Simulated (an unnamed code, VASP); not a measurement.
**Cross-check of Pt15S32 (V_Pt) between VASP and the unnamed code**

Aim: how closely do two programs agree when they are given the same cell, functional and k mesh? The structure shown is the end of the unnamed-code relaxation below.

Main program and level: unnamed code; plane waves, with VASP 6.6.1 beside it; LDA.

## (1) The structure

The cell holds 47 atoms: 15 Pt and 32 S. Its edges and angles: a = 14.054 Å, b = 14.054 Å, c = 16.000 Å, α = 90.0°, β = 90.0°, γ = 120.0°. It derives from PtS2 (PtS2 monolayer (from P-3m1)), repeated 4×4×1. Vacuum lies along c. Nearest the centre at fractional (0.583, 0.417, 0.500): S37 at 1.80 Å, S26 at 1.80 Å, S28 at 2.06 Å, S27 at 2.06 Å, S35 at 2.69 Å, S36 at 2.70 Å, Pt6 at 3.29 Å, Pt9 at 3.37 Å.

## (2) the unnamed code: relaxation, LDA

The unnamed code runs on its default PAW (the set named soft_2) files.

This run makes the geometry at which the two programs are then compared.

File input.yaml:

```yaml
crystal:
  lattice:
    - [14.05350029, 0.0, 0.0]
    - [-7.02675014, 12.17068826, 0.0]
    - [0.0, 0.0, 16.0]
  atoms:
    - { symbol: Pt, position: [0.08333333, 0.16666667, 0.5] }
    - { symbol: S, position: [0.25, 0.0, 0.57576204] }
    - { symbol: S, position: [0.16666667, 0.08333333, 0.42423796] }
    - { symbol: Pt, position: [0.08333333, 0.41666667, 0.5] }
    - { symbol: S, position: [0.25, 0.25, 0.57576204] }
    - { symbol: S, position: [0.16666667, 0.33333333, 0.42423796] }
    - { symbol: Pt, position: [0.08333333, 0.66666667, 0.5] }
    - { symbol: S, position: [0.25, 0.5, 0.57576204] }
    - { symbol: S, position: [0.16666667, 0.58333333, 0.42423796] }
    - { symbol: Pt, position: [0.08333333, 0.91666667, 0.5] }
    - { symbol: S, position: [0.25, 0.75, 0.57576204] }
    - { symbol: S, position: [0.16666667, 0.83333333, 0.42423796] }
    - { symbol: Pt, position: [0.33333333, 0.16666667, 0.5] }
    - { symbol: S, position: [0.5, 0.0, 0.57576204] }
    - { symbol: S, position: [0.41666667, 0.08333333, 0.42423796] }
    - { symbol: Pt, position: [0.33333333, 0.41666667, 0.5] }
    - { symbol: S, position: [0.5, 0.25, 0.57576204] }
    - { symbol: S, position: [0.41666667, 0.33333333, 0.42423796] }
    - { symbol: Pt, position: [0.33333333, 0.66666667, 0.5] }
    - { symbol: S, position: [0.5, 0.5, 0.57576204] }
    - { symbol: S, position: [0.41666667, 0.58333333, 0.42423796] }
    - { symbol: Pt, position: [0.33333333, 0.91666667, 0.5] }
    - { symbol: S, position: [0.5, 0.75, 0.57576204] }
    - { symbol: S, position: [0.41666667, 0.83333333, 0.42423796] }
    - { symbol: Pt, position: [0.58333333, 0.16666667, 0.5] }
    - { symbol: S, position: [0.75, 0.0, 0.57576204] }
    - { symbol: S, position: [0.66666667, 0.08333333, 0.42423796] }
    - { symbol: S, position: [0.75, 0.25, 0.57576204] }
    - { symbol: S, position: [0.66666667, 0.33333333, 0.42423796] }
    - { symbol: Pt, position: [0.58333333, 0.66666667, 0.5] }
    - { symbol: S, position: [0.75, 0.5, 0.57576204] }
    - { symbol: S, position: [0.66666667, 0.58333333, 0.42423796] }
    - { symbol: Pt, position: [0.58333333, 0.91666667, 0.5] }
    - { symbol: S, position: [0.75, 0.75, 0.57576204] }
    - { symbol: S, position: [0.66666667, 0.83333333, 0.42423796] }
    - { symbol: Pt, position: [0.83333333, 0.16666667, 0.5] }
    - { symbol: S, position: [1.0, 0.0, 0.57576204] }
    - { symbol: S, position: [0.91666667, 0.08333333, 0.42423796] }
    - { symbol: Pt, position: [0.83333333, 0.41666667, 0.5] }
    - { symbol: S, position: [1.0, 0.25, 0.57576204] }
    - { symbol: S, position: [0.91666667, 0.33333333, 0.42423796] }
    - { symbol: Pt, position: [0.83333333, 0.66666667, 0.5] }
    - { symbol: S, position: [1.0, 0.5, 0.57576204] }
    - { symbol: S, position: [0.91666667, 0.58333333, 0.42423796] }
    - { symbol: Pt, position: [0.83333333, 0.91666667, 0.5] }
    - { symbol: S, position: [1.0, 0.75, 0.57576204] }
    - { symbol: S, position: [0.91666667, 0.83333333, 0.42423796] }
basis:
  ecutwfc: 420
  xc_grid: 2
hamiltonian:
  xc: lda
kpoints:
  mp_grid: { grid: [1, 1, 1] }
scf:
  occupations: { method: fermi_dirac, width: 0.01 }
  max_iter: 60
output:
  forces: true
relax:
  f_tol: 0.02
  max_steps: 80
  random_displacement: { amplitude: 0.03, seed: 6616 }
```

Run with:

```sh
$ dft run input.yaml --threads 4 --pin off --max-ram 10362MiB --backend cpu --events-out ev --progress --plain --runs-dir out
```

Numbers of over 12 decimals in the logs are rounded to 6 here.

The log of the run:

```text
The last accepted step is kept in <dir> (removed where the run ends without a failure and the disk answers)
Engine: dft, aarch64-unknown-linux-gnu
Pseudopotentials: kind: paw
Pseudopotential: Pt, paw, valence charge 18, recommended cutoff 420 eV (normal), Pt.paw
Pseudopotential: S, paw, valence charge 6, recommended cutoff 420 eV (normal), S.paw
Functional definition: SPW92
  exchange = slater_x
  correlation = pw_c
Crystal: 47 atoms, lattice volume = 2736.652 Å³
Basis set: ecut = 420 eV, 53567 PW (Γ), exchange–correlation on 192×192×216 points (8 copies of the dense FFT grid, shifted against one another)
Bands: 278, of which v1, the nominal top of the filled ones, is band 231 counted from 1 (230 counted from 0)
Symmetry: 1 space group operations
k-points: 1
Non-local potential: Pt, projectors of the file, l = 0: 3, l = 1: 2, l = 2: 2, l = 3: 1
Non-local potential: S, projectors of the file, l = 0: 2, l = 1: 2, l = 2: 2
PAW form: soft (Blöchl's): semilocal exchange-correlation on the pseudo side does not see the compensation charge
PAW frozen core: Pt, regenerated for the run's functional, and the local potential with it (the file was generated under x = pbe(κ = 0.804, μ = 0.219515), c = pbe(β = 0.066725))
PAW frozen core: S, regenerated for the run's functional, and the local potential with it (the file was generated under x = pbe(κ = 0.804, μ = 0.219515), c = pbe(β = 0.066725))
PAW one-centre angular grid: Pt, 590 points (default); XC on 64 Gauss nodes
PAW one-centre angular grid: S, 110 points (default); XC on 64 Gauss nodes
Initial density: superposition of atomic densities (neutral atoms: chi_scale 0, normalization atom), corrected by the library's trained network
Initial wavefunctions: pseudopotential atomic-orbital guess
Functional: x = slater, c = lda
SCF iter   1: F=—  HF=-211510.803905 eV  |F-HF|=—  |Δ(HF+E_count)|=         —  Δρ=5.38e-3  dr2=2.13e0  ethr=1.77e-3  ⟨swp⟩=7.0  Hψ=1126  notcnv=0  defer=32
preconditioner: auto → LDOS  [insulator: Δε(μ)=0.077 eV  Ē_g=8.467 eV  σ=0.010 eV  W_gap=0.96  n_scr=388 (ndim 8)  ℏωp=13.1 eV  f_vac=0.639  D(μ)=9.89/eV (n_scr^D=22)  ε∞_Penn≈3.4  β→1.0]
SCF iter   2: F=—  HF=-211510.815182 eV  |F-HF|=—  |Δ(HF+E_count)|=   1.13e-2  Δρ=5.93e-3  dr2=2.76e0  ethr=4.62e-4  ⟨swp⟩=3.0  Hψ=444  notcnv=0  defer=35
SCF iter   3: F=—  HF=-211510.524123 eV  |F-HF|=—  |Δ(HF+E_count)|=   2.91e-1  Δρ=2.64e-3  dr2=4.50e-1  ethr=4.62e-4  ⟨swp⟩=3.0  Hψ=394  notcnv=0  defer=35
SCF iter   4: F=—  HF=-211510.479153 eV  |F-HF|=—  |Δ(HF+E_count)|=   4.50e-2  Δρ=1.74e-3  dr2=1.80e-1  ethr=9.73e-5  ⟨swp⟩=3.0  Hψ=334  notcnv=0  defer=33
SCF iter   5: F=—  HF=-211510.463937 eV  |F-HF|=—  |Δ(HF+E_count)|=   1.52e-2  Δρ=1.22e-3  dr2=8.05e-2  ethr=3.89e-5  ⟨swp⟩=2.0  Hψ=394  notcnv=0  defer=33
SCF iter   6: F=—  HF=-211510.459813 eV  |F-HF|=—  |Δ(HF+E_count)|=   4.12e-3  Δρ=6.88e-4  dr2=2.59e-2  ethr=1.74e-5  ⟨swp⟩=3.0  Hψ=422  notcnv=0  defer=33
SCF iter   7: F=—  HF=-211510.459646 eV  |F-HF|=—  |Δ(HF+E_count)|=   1.66e-4  Δρ=4.02e-4  dr2=9.78e-3  ethr=5.60e-6  ⟨swp⟩=2.0  Hψ=305  notcnv=0  defer=33
SCF iter   8: F=—  HF=-211510.462229 eV  |F-HF|=—  |Δ(HF+E_count)|=   2.58e-3  Δρ=2.53e-4  dr2=3.14e-3  ethr=2.12e-6  ⟨swp⟩=1.0  Hψ=278  notcnv=0  defer=33
SCF iter   9: F=—  HF=-211510.462427 eV  |F-HF|=—  |Δ(HF+E_count)|=   1.99e-4  Δρ=1.33e-4  dr2=8.82e-4  ethr=6.80e-7  ⟨swp⟩=2.0  Hψ=356  notcnv=0  defer=33
SCF iter  10: F=—  HF=-211510.462537 eV  |F-HF|=—  |Δ(HF+E_count)|=   1.09e-4  Δρ=7.64e-5  dr2=3.01e-4  ethr=1.91e-7  ⟨swp⟩=2.0  Hψ=353  notcnv=0  defer=33
SCF iter  11: F=—  HF=-211510.462627 eV  |F-HF|=—  |Δ(HF+E_count)|=   9.06e-5  Δρ=4.63e-5  dr2=1.04e-4  ethr=6.52e-8  ⟨swp⟩=2.0  Hψ=386  notcnv=0  defer=33
SCF iter  12: F=—  HF=-211510.462667 eV  |F-HF|=—  |Δ(HF+E_count)|=   3.99e-5  Δρ=2.65e-5  dr2=3.59e-5  ethr=2.24e-8  ⟨swp⟩=2.0  Hψ=411  notcnv=0  defer=33
SCF iter  13: F=—  HF=-211510.462686 eV  |F-HF|=—  |Δ(HF+E_count)|=   1.90e-5  Δρ=1.55e-5  dr2=1.18e-5  ethr=7.76e-9  ⟨swp⟩=2.0  Hψ=346  notcnv=0  defer=33
SCF iter  14: F=-211510.462696 eV  HF=-211510.462694 eV  |F-HF|=2.76e-6  |Δ(HF+E_count)|=   7.46e-6  Δρ=8.83e-6  dr2=4.02e-6  ethr=2.16e-9  ⟨swp⟩=4.0  Hψ=823  notcnv=0
SCF 1 converged in 14 iterations: F = -211510.462696 eV  dr2 = 4.02e-6
  greatest PAW one-centre occupation: 1.000 electrons in one spin orbital (limit 2), on the Pt atom at site 15 (counted from 0), in its partial waves of l = 0
relax step   1: F+E_penalty+E_count = -211510.46269635 eV  Δ(F+E_penalty+E_count) = +0.000e0 eV  max|allowed force component| = 1.324e0 eV/Å  Δτ_max = 0.0000 Å  (14 SCF iters, dr2 threshold 1.00e-5 eV, accepted)
[...]
relax step  14: F+E_penalty+E_count = -211512.64416107 eV  Δ(F+E_penalty+E_count) = -2.006e-3 eV  max|allowed force component| = 1.846e-2 eV/Å  Δτ_max = 0.0091 Å  (6 SCF iters, dr2 threshold 2.31e-6 eV, accepted)
[...]
relax step  15: F+E_penalty+E_count = -211512.64416128 eV  Δ(F+E_penalty+E_count) = -2.173e-7 eV  max|allowed force component| = 1.852e-2 eV/Å  Δτ_max = 0.0000 Å  (3 SCF iters, accepted)
SCF converged after 3 iterations
Free energy (F): -211512.644161 eV
Harris-Foulkes:  -211512.644161 eV  (|F-HF|=8.03e-9)
Internal energy: -211512.644161 eV  (E = F + TS)
E sigma→0 (E₀):  -211512.644161 eV
Fermi energy:    -0.227016 eV
--- Per-component energies (eV) ---
  E_band       = -10038.755622
  E_kinetic    = 13004.759949
  E_local      = -230991.747559  (includes V_loc(G=0)·N_el)
  E_nonlocal   = 4025.368750
  E_hartree    = 107931.529723
  E_xc         = -6984.930199
  E_vxc        = -7347.513795  (∫ρ·V_xc dr)
  E_paw        = -155858.011206  (= ΣΔE_a)
  E_vpaw       = -4592.690515  (= ΣTr[D̂ρ^β])
  E_aug_tail   = 0.002442  (compensation charges beyond the density's cutoff)
  E_ewald      = 57348.523576
  E_core_change = 11.860363  (= ΣΔE_core)
  E_smearing   = -0.000000  (= −TS)
  E_closure    = 0.000000  (closes the sum)
  Σ components = -211512.644161   (vs F -211512.644161, Δ=0.00e0)
--- Forces (eV/Å), atoms counted from 1 ---
  atom   1  Pt     0.00406737    -0.00000522     0.00264579
  atom   2  S      0.00194124    -0.00067081     0.00412335
  atom   3  S     -0.00027984    -0.00431055     0.00193335
  atom   4  Pt    -0.00456156     0.00167285    -0.00331406
  atom   5  S      0.00254681    -0.00103586     0.00261877
  atom   6  S      0.00189132     0.00125931     0.00286572
  atom   7  Pt     0.00477366     0.00823639     0.00291160
  atom   8  S      0.00279809    -0.00168705     0.00576363
  atom   9  S     -0.00165769     0.00115010     0.00163204
  atom  10  Pt    -0.00377270    -0.00124045     0.00157249
  atom  11  S     -0.00159497     0.00124506     0.00055233
  atom  12  S      0.00263241     0.00045728    -0.00311261
  atom  13  Pt     0.00162463     0.00100186    -0.00849955
  atom  14  S      0.00126017    -0.00131214    -0.00320094
  atom  15  S      0.00392356    -0.00358370     0.00094046
  atom  16  Pt    -0.01851484     0.00082969    -0.00460025
  atom  17  S      0.00238587     0.00168323     0.00027893
  atom  18  S     -0.00005997     0.00129830     0.00213108
  atom  19  Pt     0.00230747     0.00046582    -0.00526334
  atom  20  S     -0.00111662     0.00429303     0.00143372
  atom  21  S      0.00467776     0.00543697    -0.00004714
  atom  22  Pt    -0.00009125    -0.00549234    -0.00153125
  atom  23  S      0.00091029     0.00321478    -0.00145824
  atom  24  S     -0.00110427    -0.00009326    -0.00119442
[...]
atom  40  S     -0.00190471    -0.00357098    -0.00371082
  atom  41  S     -0.00007272     0.00362675     0.00484685
  atom  42  Pt    -0.01831194    -0.00287932    -0.00083124
  atom  43  S      0.00086418    -0.00567636    -0.00055104
  atom  44  S      0.00303425     0.00207953     0.00377149
  atom  45  Pt    -0.00353650     0.00136122     0.00034699
  atom  46  S      0.00138566     0.00018796    -0.00333556
  atom  47  S     -0.00097003     0.00109332    -0.00158610
  max |Σ_I F_I| component: 1.95e-5 eV/Å
--- Relaxed structure (15 steps of the walk, 14 accepted, 0 SCFs on fresh bases) ---
  F+E_penalty+E_count = -211512.64416128 eV   max|allowed force component| = 1.852e-2 eV/Å
  atoms:
    - { symbol: Pt, position: [0.083303, 0.165794, 0.501193] }
    - { symbol: S, position: [0.242691, -0.00629044, 0.573984] }
    - { symbol: S, position: [0.154735, 0.073661, 0.422346] }
    - { symbol: Pt, position: [0.089889, 0.416669, 0.500066] }
    - { symbol: S, position: [0.252468, 0.247074, 0.575398] }
    - { symbol: S, position: [0.178818, 0.333708, 0.427146] }
    - { symbol: Pt, position: [0.080288, 0.664060, 0.501380] }
    - { symbol: S, position: [0.261777, 0.499601, 0.572929] }
    - { symbol: S, position: [0.167080, 0.582537, 0.424310] }
    - { symbol: Pt, position: [0.074329, 0.908876, 0.501347] }
    - { symbol: S, position: [0.249153, 0.749100, 0.574778] }
    - { symbol: S, position: [0.159324, 0.828278, 0.423721] }
    - { symbol: Pt, position: [0.321359, 0.154125, 0.495127] }
    - { symbol: S, position: [0.496828, 0.011097, 0.570258] }
    - { symbol: S, position: [0.407738, 0.077000, 0.415609] }
    - { symbol: Pt, position: [0.349155, 0.416626, 0.500071] }
    - { symbol: S, position: [0.502825, 0.278704, 0.539136] }
    - { symbol: S, position: [0.438765, 0.324394, 0.435456] }
    - { symbol: Pt, position: [0.334215, 0.667544, 0.498950] }
    - { symbol: S, position: [0.531041, 0.508796, 0.564650] }
    - { symbol: S, position: [0.422053, 0.586181, 0.424757] }
    - { symbol: Pt, position: [0.328915, 0.914788, 0.496983] }
    - { symbol: S, position: [0.497763, 0.759679, 0.577802] }
    - { symbol: S, position: [0.415080, 0.834439, 0.422604] }
    - { symbol: Pt, position: [0.580796, 0.175905, 0.487033] }
    - { symbol: S, position: [0.747730, 0.00507275, 0.576426] }
    - { symbol: S, position: [0.666843, 0.088928, 0.422162] }
    - { symbol: S, position: [0.743096, 0.249723, 0.570280] }
    - { symbol: S, position: [0.687604, 0.335867, 0.408200] }
    - { symbol: Pt, position: [0.583897, 0.679138, 0.505069] }
    - { symbol: S, position: [0.768483, 0.497570, 0.592030] }
    - { symbol: S, position: [0.640814, 0.554561, 0.461003] }
    - { symbol: Pt, position: [0.582132, 0.924485, 0.498803] }
    - { symbol: S, position: [0.747458, 0.756330, 0.584534] }
    - { symbol: S, position: [0.665639, 0.839566, 0.426229] }
    - { symbol: Pt, position: [0.832872, 0.169305, 0.498769] }
    - { symbol: S, position: [0.997310, -0.00107017, 0.577558] }
    - { symbol: S, position: [0.916693, 0.084252, 0.425370] }
    - { symbol: Pt, position: [0.836466, 0.416708, 0.500112] }
    - { symbol: S, position: [1.001209, 0.250836, 0.575838] }
    - { symbol: S, position: [0.922934, 0.335550, 0.422912] }
    - { symbol: Pt, position: [0.821671, 0.657473, 0.513122] }
    - { symbol: S, position: [1.004126, 0.497843, 0.577233] }
    - { symbol: S, position: [0.910123, 0.583632, 0.429854] }
    - { symbol: Pt, position: [0.830817, 0.918563, 0.503182] }
    - { symbol: S, position: [0.994661, 0.744465, 0.578034] }
    - { symbol: S, position: [0.902445, 0.822265, 0.429916] }
```

Run time: 4.3 min. Hardware: 4 threads of Arm Neoverse V1, shared host; peak memory 2.3 GiB.

(Part 1 of 2 ends here.)

[Lines on the potential files, build, host, timing and source positions are cut from VASP's logs without a mark.]

[Logs are printed without paths, hosts, clocks, repeated set-up lines and the standing remarks that a program may print on its own settings, such as how far it seeks lower states.]

[Hosts, paths, dates, database ids (printed as entryN), source tags and the programs' standing remarks are cut or masked in the printed files.]

[VASP runs that did not converge can be left out without a line of their own.]
